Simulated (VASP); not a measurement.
# GaSb (F-43m) in VASP: single point with r2SCAN

Aim: the single point of GaSb with r2SCAN.

All numbers are computed with VASP 6.6.1; they aren't measurements. Logs are shortened: lines on timing, memory, paths and dates and some standing lists are left out, and cuts for length are marked.

## Step 1: The cell of the first run

Symmetry: F-43m, No. 216, cubic system. Conventional cell: a = 6.118 Å, b = 6.118 Å, c = 6.118 Å, α = 90.00°, β = 90.00°, γ = 90.00°. Ga (site symmetry -43m) has 4 Sb at 2.65 Å within 3.5 Å. Sb (site symmetry -43m) has 4 Ga at 2.65 Å within 3.5 Å.

## Step 2: Single point, r2SCAN

POSCAR reads:

```
GaSb
1.0
    0.0000000000      3.0590000000      3.0590000000
    3.0590000000      0.0000000000      3.0590000000
    3.0590000000      3.0590000000      0.0000000000
Ga Sb
1 1
Direct
    0.0000000000      0.0000000000      0.0000000000
    0.7500000000      0.7500000000      0.7500000000
```

INCAR.step1 reads:

```
SYSTEM = GaSb
PREC = Accurate ; ENCUT = 520
ISMEAR = 0 ; SIGMA = 0.01
LREAL = .False. ; LASPH = .True.
NELM = 80 ; NBANDS = 16
GGA = PE ; ALGO = Normal
EDIFF = 1E-4 ; LWAVE = .True.
LCHARG = .False. ; LUSENCCL = .False.
```

INCAR.step2 reads:

```
SYSTEM = GaSb
PREC = Accurate ; ENCUT = 520
EDIFF = 1E-7 ; ISMEAR = 0
SIGMA = 0.01 ; LREAL = .False.
LASPH = .True. ; NELM = 80
ALGO = Normal ; ISIF = 2
LWAVE = .False. ; LCHARG = .True.
METAGGA = R2SCAN ; LMIXTAU = .True.
LELF = .True. ; LVHAR = .True.
NBANDS = 16 ; ISTART = 1
LUSENCCL = .False.
```

KPOINTS reads:

```
Automatic mesh
0
Gamma
  6 6 6
  0 0 0
```

Potentials or basis: VASP PAW PBE potentials, release 64 (Ga_d, Sb).

Run with:

```sh
> cat potpaw_PBE.64/Ga_d/POTCAR potpaw_PBE.64/Sb/POTCAR > POTCAR
> cp INCAR.step1 INCAR
> mpirun -np 1 vasp_std > vasp.out
> cp INCAR.step2 INCAR
> mpirun -np 1 vasp_std > vasp.out
```

OUTCAR:

```text
SYSTEM = GaSb
   PREC = Accurate
   ENCUT = 520
   EDIFF = 1E-7
   ISMEAR = 0
   LREAL = .False.
   LASPH = .True.
   NELM = 80
   ISIF = 2
   METAGGA = R2SCAN
   ISTART = 1

 ion  position               nearest neighbor table
   1  0.000  0.000  0.000-   2 2.65   2 2.65   2 2.65   2 2.65
   2  0.750  0.750  0.750-   1 2.65   1 2.65   1 2.65   1 2.65

  LATTYP: Found a face centered cubic cell.
 ALAT       =     6.1180000000

  Lattice vectors:

 A1 = (   0.0000000000,   3.0590000000,   3.0590000000)
 A2 = (   3.0590000000,   0.0000000000,   3.0590000000)
 A3 = (   3.0590000000,   3.0590000000,   0.0000000000)

Analysis of symmetry for initial positions (statically):
=====================================================================
 Subroutine PRICEL returns:
 Original cell was already a primitive cell.

 Routine SETGRP: Setting up the symmetry group for a
 face centered cubic supercell.

 Subroutine GETGRP returns: Found 24 space group operations
 (whereof 24 operations were pure point group operations)
 out of a pool of 48 trial point group operations.

The static configuration has the point symmetry T_d .

Analysis of symmetry for dynamics (positions and initial velocities):
=====================================================================
 Subroutine PRICEL returns:
 Original cell was already a primitive cell.

 Routine SETGRP: Setting up the symmetry group for a
 face centered cubic supercell.

 Subroutine GETGRP returns: Found 24 space group operations
 (whereof 24 operations were pure point group operations)
 out of a pool of 48 trial point group operations.

The dynamic configuration has the point symmetry T_d .

 Subroutine INISYM returns: Found 24 space group operations
 (whereof 24 operations are pure point group operations),
 and found     1 'primitive' translations

----------------------------------------------------------------------------------------

                                     Primitive cell

  volume of cell :      57.2491

  direct lattice vectors                    reciprocal lattice vectors
     0.000000000  3.059000000  3.059000000    -0.163452109  0.163452109  0.163452109
     3.059000000  0.000000000  3.059000000     0.163452109 -0.163452109  0.163452109
     3.059000000  3.059000000  0.000000000     0.163452109  0.163452109 -0.163452109

  length of vectors
     4.326079287  4.326079287  4.326079287     0.283107357  0.283107357  0.283107357

  position of ions in fractional coordinates (direct lattice)
     0.000000000  0.000000000  0.000000000
     0.750000000  0.750000000  0.750000000

  ion indices of the primitive-cell ions
   primitive index   ion index
                 1           1
                 2           2

----------------------------------------------------------------------------------------

 KPOINTS: Automatic mesh

Automatic generation of k-mesh.
 Grid dimensions read from file:
 generate k-points for:    6    6    6

 Generating k-lattice:

  Cartesian coordinates                     Fractional coordinates (reciprocal lattice)
    -0.027242018  0.027242018  0.027242018     0.166666667  0.000000000  0.000000000
     0.027242018 -0.027242018  0.027242018     0.000000000  0.166666667  0.000000000
     0.027242018  0.027242018 -0.027242018     0.000000000  0.000000000  0.166666667

  Length of vectors
     0.047184559  0.047184559  0.047184559

  Shift w.r.t. Gamma in fractional coordinates (k-lattice)
     0.000000000  0.000000000  0.000000000

 Subroutine IBZKPT returns following result:
 ===========================================

 Found     16 irreducible k-points:

 Following reciprocal coordinates:
            Coordinates               Weight
  0.000000  0.000000  0.000000      1.000000
  0.166667  0.000000  0.000000      8.000000
  0.333333  0.000000  0.000000      8.000000
  0.500000  0.000000  0.000000      4.000000
  0.166667  0.166667  0.000000      6.000000
  0.333333  0.166667  0.000000     24.000000
[... 8 lines left out ...]
 -0.333333  0.333333  0.166667     24.000000
 -0.333333  0.500000  0.166667     12.000000
   k-points           NKPTS =     16   k-points in BZ     NKDIM =     16   number of bands    NBANDS=     16
   number of dos      NEDOS =    301   number of ions     NIONS =      2
   total plane-waves  NPLWV =  32768
   dimension x,y,z NGX =    32 NGY =   32 NGZ =   32
   dimension x,y,z NGXF=    64 NGYF=   64 NGZF=   64
   ions per type =               1   1
   NGX,Y,Z   is equivalent  to a cutoff of  12.30, 12.30, 12.30 a.u.
   NGXF,Y,Z  is equivalent  to a cutoff of  24.59, 24.59, 24.59 a.u.
 SYSTEM =  GaSb
   PREC   = accura    normal or accurate (medium, high low for compatibility)
   ISTART =      1    job   : 0-new  1-cont  2-samecut
   ICHARG =      0    charge: 1-file 2-atom 10-const
   ISPIN  =      1    spin polarized calculation?
   LNONCOLLINEAR =      F non collinear calculations
   LSORBIT =      F    spin-orbit coupling
   LASPH  =      T    aspherical Exc in radial PAW
   ENCUT  =  520.0 eV  38.22 Ry    6.18 a.u.   8.04  8.04  8.04*2*pi/ulx,y,z
   NELM   =     80;   NELMIN=  2; NELMDL=  0     # of ELM steps
   EDIFF  = 0.1E-06   stopping-criterion for ELM
   LREAL  =      F    real-space projection
   EDIFFG = 0.1E-05   stopping-criterion for IOM
   NSW    =      0    number of steps for IOM
   IBRION =     -1    ionic relax: 0-MD 1-quasi-New 2-CG
   NFREE  =      0    steps in history (QN), initial steepest desc. (CG)
   ISIF   =      2    stress and relaxation
   ISYM   =      2    0-nonsym 1-usesym 2-fastsym
   POTIM  = 0.5000    time-step for ionic-motion
   TEBEG  =    0.0;   TEEND  =   0.0 temperature during run
   PSTRESS=    0.0 pullay stress
   NELECT =      18.0000    total number of electrons
   NUPDOWN=      -1.0000    fix difference up-down
   EMIN   =  10.00;   EMAX   =-10.00  energy-range for DOS
   EFERMI =   0.00;   METHOD = LEGACY
   ISMEAR =     0;   SIGMA  =   0.01  broadening in eV -4-tet -1-fermi 0-gaus
   EFERMI_NEDOS =   21; number of points for ismear=-14 and -15
   IALGO  =     38    algorithm
   IMIX   =      4    mixing-type and parameters
     AMIX     =   0.40;   BMIX     =  1.00
     AMIX_MAG =   1.60;   BMIX_MAG =  1.00
  volume/ion in A,a.u.               =      28.62       193.17
  Fermi-wavevector in a.u.,A,eV,Ry     =   1.113208  2.103657 16.860766  1.239231
  Thomas-Fermi vector in A             =   2.249790
   LORBIT       =      0    0 simple, 1 ext, 2 COOP (PROOUT), +10 PAW based schemes
   METAGGA = R2SCAN    functional components
   LHFCALC =     F    Hartree Fock is set to
   AEXX    =    0.0000 exact exchange contribution
   IVDW    =     0    specifies the selected vdW correction
   LEPSILON=     F    determine dielectric tensor
   LRPA    =     F    only Hartree local field effects (RPA)
 non-spin polarized calculation
 Gauss-broadening in eV      SIGMA  =   0.01
  energy-cutoff  :      520.00
  volume of cell :       57.25
 maximum number of plane-waves:      1572
   NGX = 17   NGY = 17   NGZ = 17

 number of electron      17.9999986 magnetization

 Free energy of the ion-electron system (eV)
  ---------------------------------------------------
  ext. energy  EPLUGINS =         0.00000000
  ---------------------------------------------------
  free energy    TOTEN  =       -37.57838110 eV

  energy without entropy =      -37.57838110  energy(sigma->0) =      -37.57838110

 E-fermi :   4.8168     XC(G=0):  -9.7181

 val. band max:        4.6912293933   @ k =   0.0000   0.0000   0.0000
 cond. band min:       5.1403268756   @ k =   0.0000   0.0000   0.0000
 fundamental gap:      0.4490974823
 Fermi energy:         4.8167560275

 k-point     1 :       0.0000    0.0000    0.0000
  band No.  band energies     occupation
      1     -10.8156      2.00000
      2     -10.8156      2.00000
      3     -10.8156      2.00000
      4     -10.7587      2.00000
      5     -10.7587      2.00000
      6      -7.2401      2.00000
[... 8 lines left out ...]
     15      13.7069      0.00000
     16      13.7069      0.00000

 k-point     2 :       0.1667    0.0000    0.0000
  band No.  band energies     occupation
      1     -10.8233      2.00000
      2     -10.8123      2.00000
      3     -10.8122      2.00000
      4     -10.7590      2.00000
      5     -10.7590      2.00000
      6      -6.9422      2.00000
[... 8 lines left out ...]
     15      12.7325      0.00000
     16      12.7325      0.00000

 k-point     3 :       0.3333    0.0000    0.0000
  band No.  band energies     occupation
      1     -10.8382      2.00000
      2     -10.8063      2.00000
      3     -10.8063      2.00000
      4     -10.7589      2.00000
      5     -10.7589      2.00000
      6      -6.1470      2.00000
[... 8 lines left out ...]
     15      13.2697      0.00000
     16      13.2697      0.00000

 k-point     4 :       0.5000    0.0000    0.0000
  band No.  band energies     occupation
      1     -10.8454      2.00000
      2     -10.8037      2.00000
      3     -10.8037      2.00000
      4     -10.7584      2.00000
      5     -10.7584      2.00000
      6      -5.5179      2.00000
[... 8 lines left out ...]
     15      15.1895      0.00000
     16      15.1895      0.00000
[... 172 lines left out ...]
 k-point    14 :       0.5000    0.3333    0.1667
  band No.  band energies     occupation
      1     -10.8506      2.00000
      2     -10.7995      2.00000
      3     -10.7966      2.00000
      4     -10.7644      2.00000
      5     -10.7571      2.00000
      6      -5.4636      2.00000
[... 8 lines left out ...]
     15      14.2684      0.00000
     16      16.3390      0.00000

 k-point    15 :      -0.3333    0.3333    0.1667
  band No.  band energies     occupation
      1     -10.8540      2.00000
      2     -10.7986      2.00000
      3     -10.7937      2.00000
      4     -10.7637      2.00000
      5     -10.7583      2.00000
      6      -4.8970      2.00000
[... 8 lines left out ...]
     15      15.7641      0.00000
     16      15.9812      0.00000

 k-point    16 :      -0.3333    0.5000    0.1667
  band No.  band energies     occupation
      1     -10.8590      2.00000
      2     -10.7948      2.00000
      3     -10.7901      2.00000
      4     -10.7672      2.00000
      5     -10.7567      2.00000
      6      -4.5924      2.00000
[... 8 lines left out ...]
     15      15.2746      0.00000
     16      16.6853      0.00000

------------------------ aborting loop because EDIFF is reached ----------------------------------------

  FORCE on cell =-STRESS in cart. coord.  units (eV):
  Direction    XX          YY          ZZ          XY          YZ          ZX
  --------------------------------------------------------------------------------------
  -------------------------------------------------------------------------------------
  Total        0.1687560      0.1687560      0.1687560     -0.0000000     -0.0000000     -0.0000000
  in kB        4.7228202      4.7228202      4.7228202     -0.0000000     -0.0000000     -0.0000000
  external PRESSURE =       4.7228202 kB  Pullay stress =       0.0000000 kB

 VOLUME and BASIS-vectors are now :
 -----------------------------------------------------------------------------
  energy-cutoff  :      520.00
  volume of cell :       57.25
      direct lattice vectors                 reciprocal lattice vectors
     0.000000000  3.059000000  3.059000000    -0.163452109  0.163452109  0.163452109
     3.059000000  0.000000000  3.059000000     0.163452109 -0.163452109  0.163452109
     3.059000000  3.059000000  0.000000000     0.163452109  0.163452109 -0.163452109

 POSITION                                       TOTAL-FORCE (eV/Angst)
 -----------------------------------------------------------------------------------
      0.00000      0.00000      0.00000        -0.000000     -0.000000     -0.000000
      4.58850      4.58850      4.58850         0.000000      0.000000      0.000000
 -----------------------------------------------------------------------------------
    total drift:                                0.000002      0.000002      0.000002

  FREE ENERGIE OF THE ION-ELECTRON SYSTEM (eV)
  ---------------------------------------------------
  free  energy   TOTEN  =       -37.5783810954 eV

  energy  without entropy=      -37.5783810954  energy(sigma->0) =      -37.57838110
```

Run time: 81 s. Hardware: 1 × NVIDIA H100 80GB with 1 thread of AMD EPYC 7R13 (Zen 3), shared host; peak memory 1.2 GiB.

Results:

* Free energy: -37.5784 eV
* Pressure: 0.5 GPa
* Band gap on the k mesh: 0.45 eV

Levels at points of the mesh, in eV from the valence-band top:
```tsv
k point	band 5	band 6	band 7	band 8	band 9	band 10	band 11	band 12	band 13	band 14
(0.00, 0.00, 0.00)	-15.45	-11.93	0.00	0.00	0.00	0.45	2.98	2.98	2.98	6.35
(0.50, 0.00, 0.00)	-15.45	-10.21	-6.58	-1.21	-1.21	0.68	4.01	4.01	6.92	9.98
(0.50, 0.50, 0.00)	-15.45	-9.32	-7.05	-2.70	-2.70	1.12	1.48	9.26	9.26	10.79
```

Caveat: the PAW data sets were made with another functional, which shifts forces and pressure a little; spin-orbit coupling is left out, which moves the levels of the heavy elements.
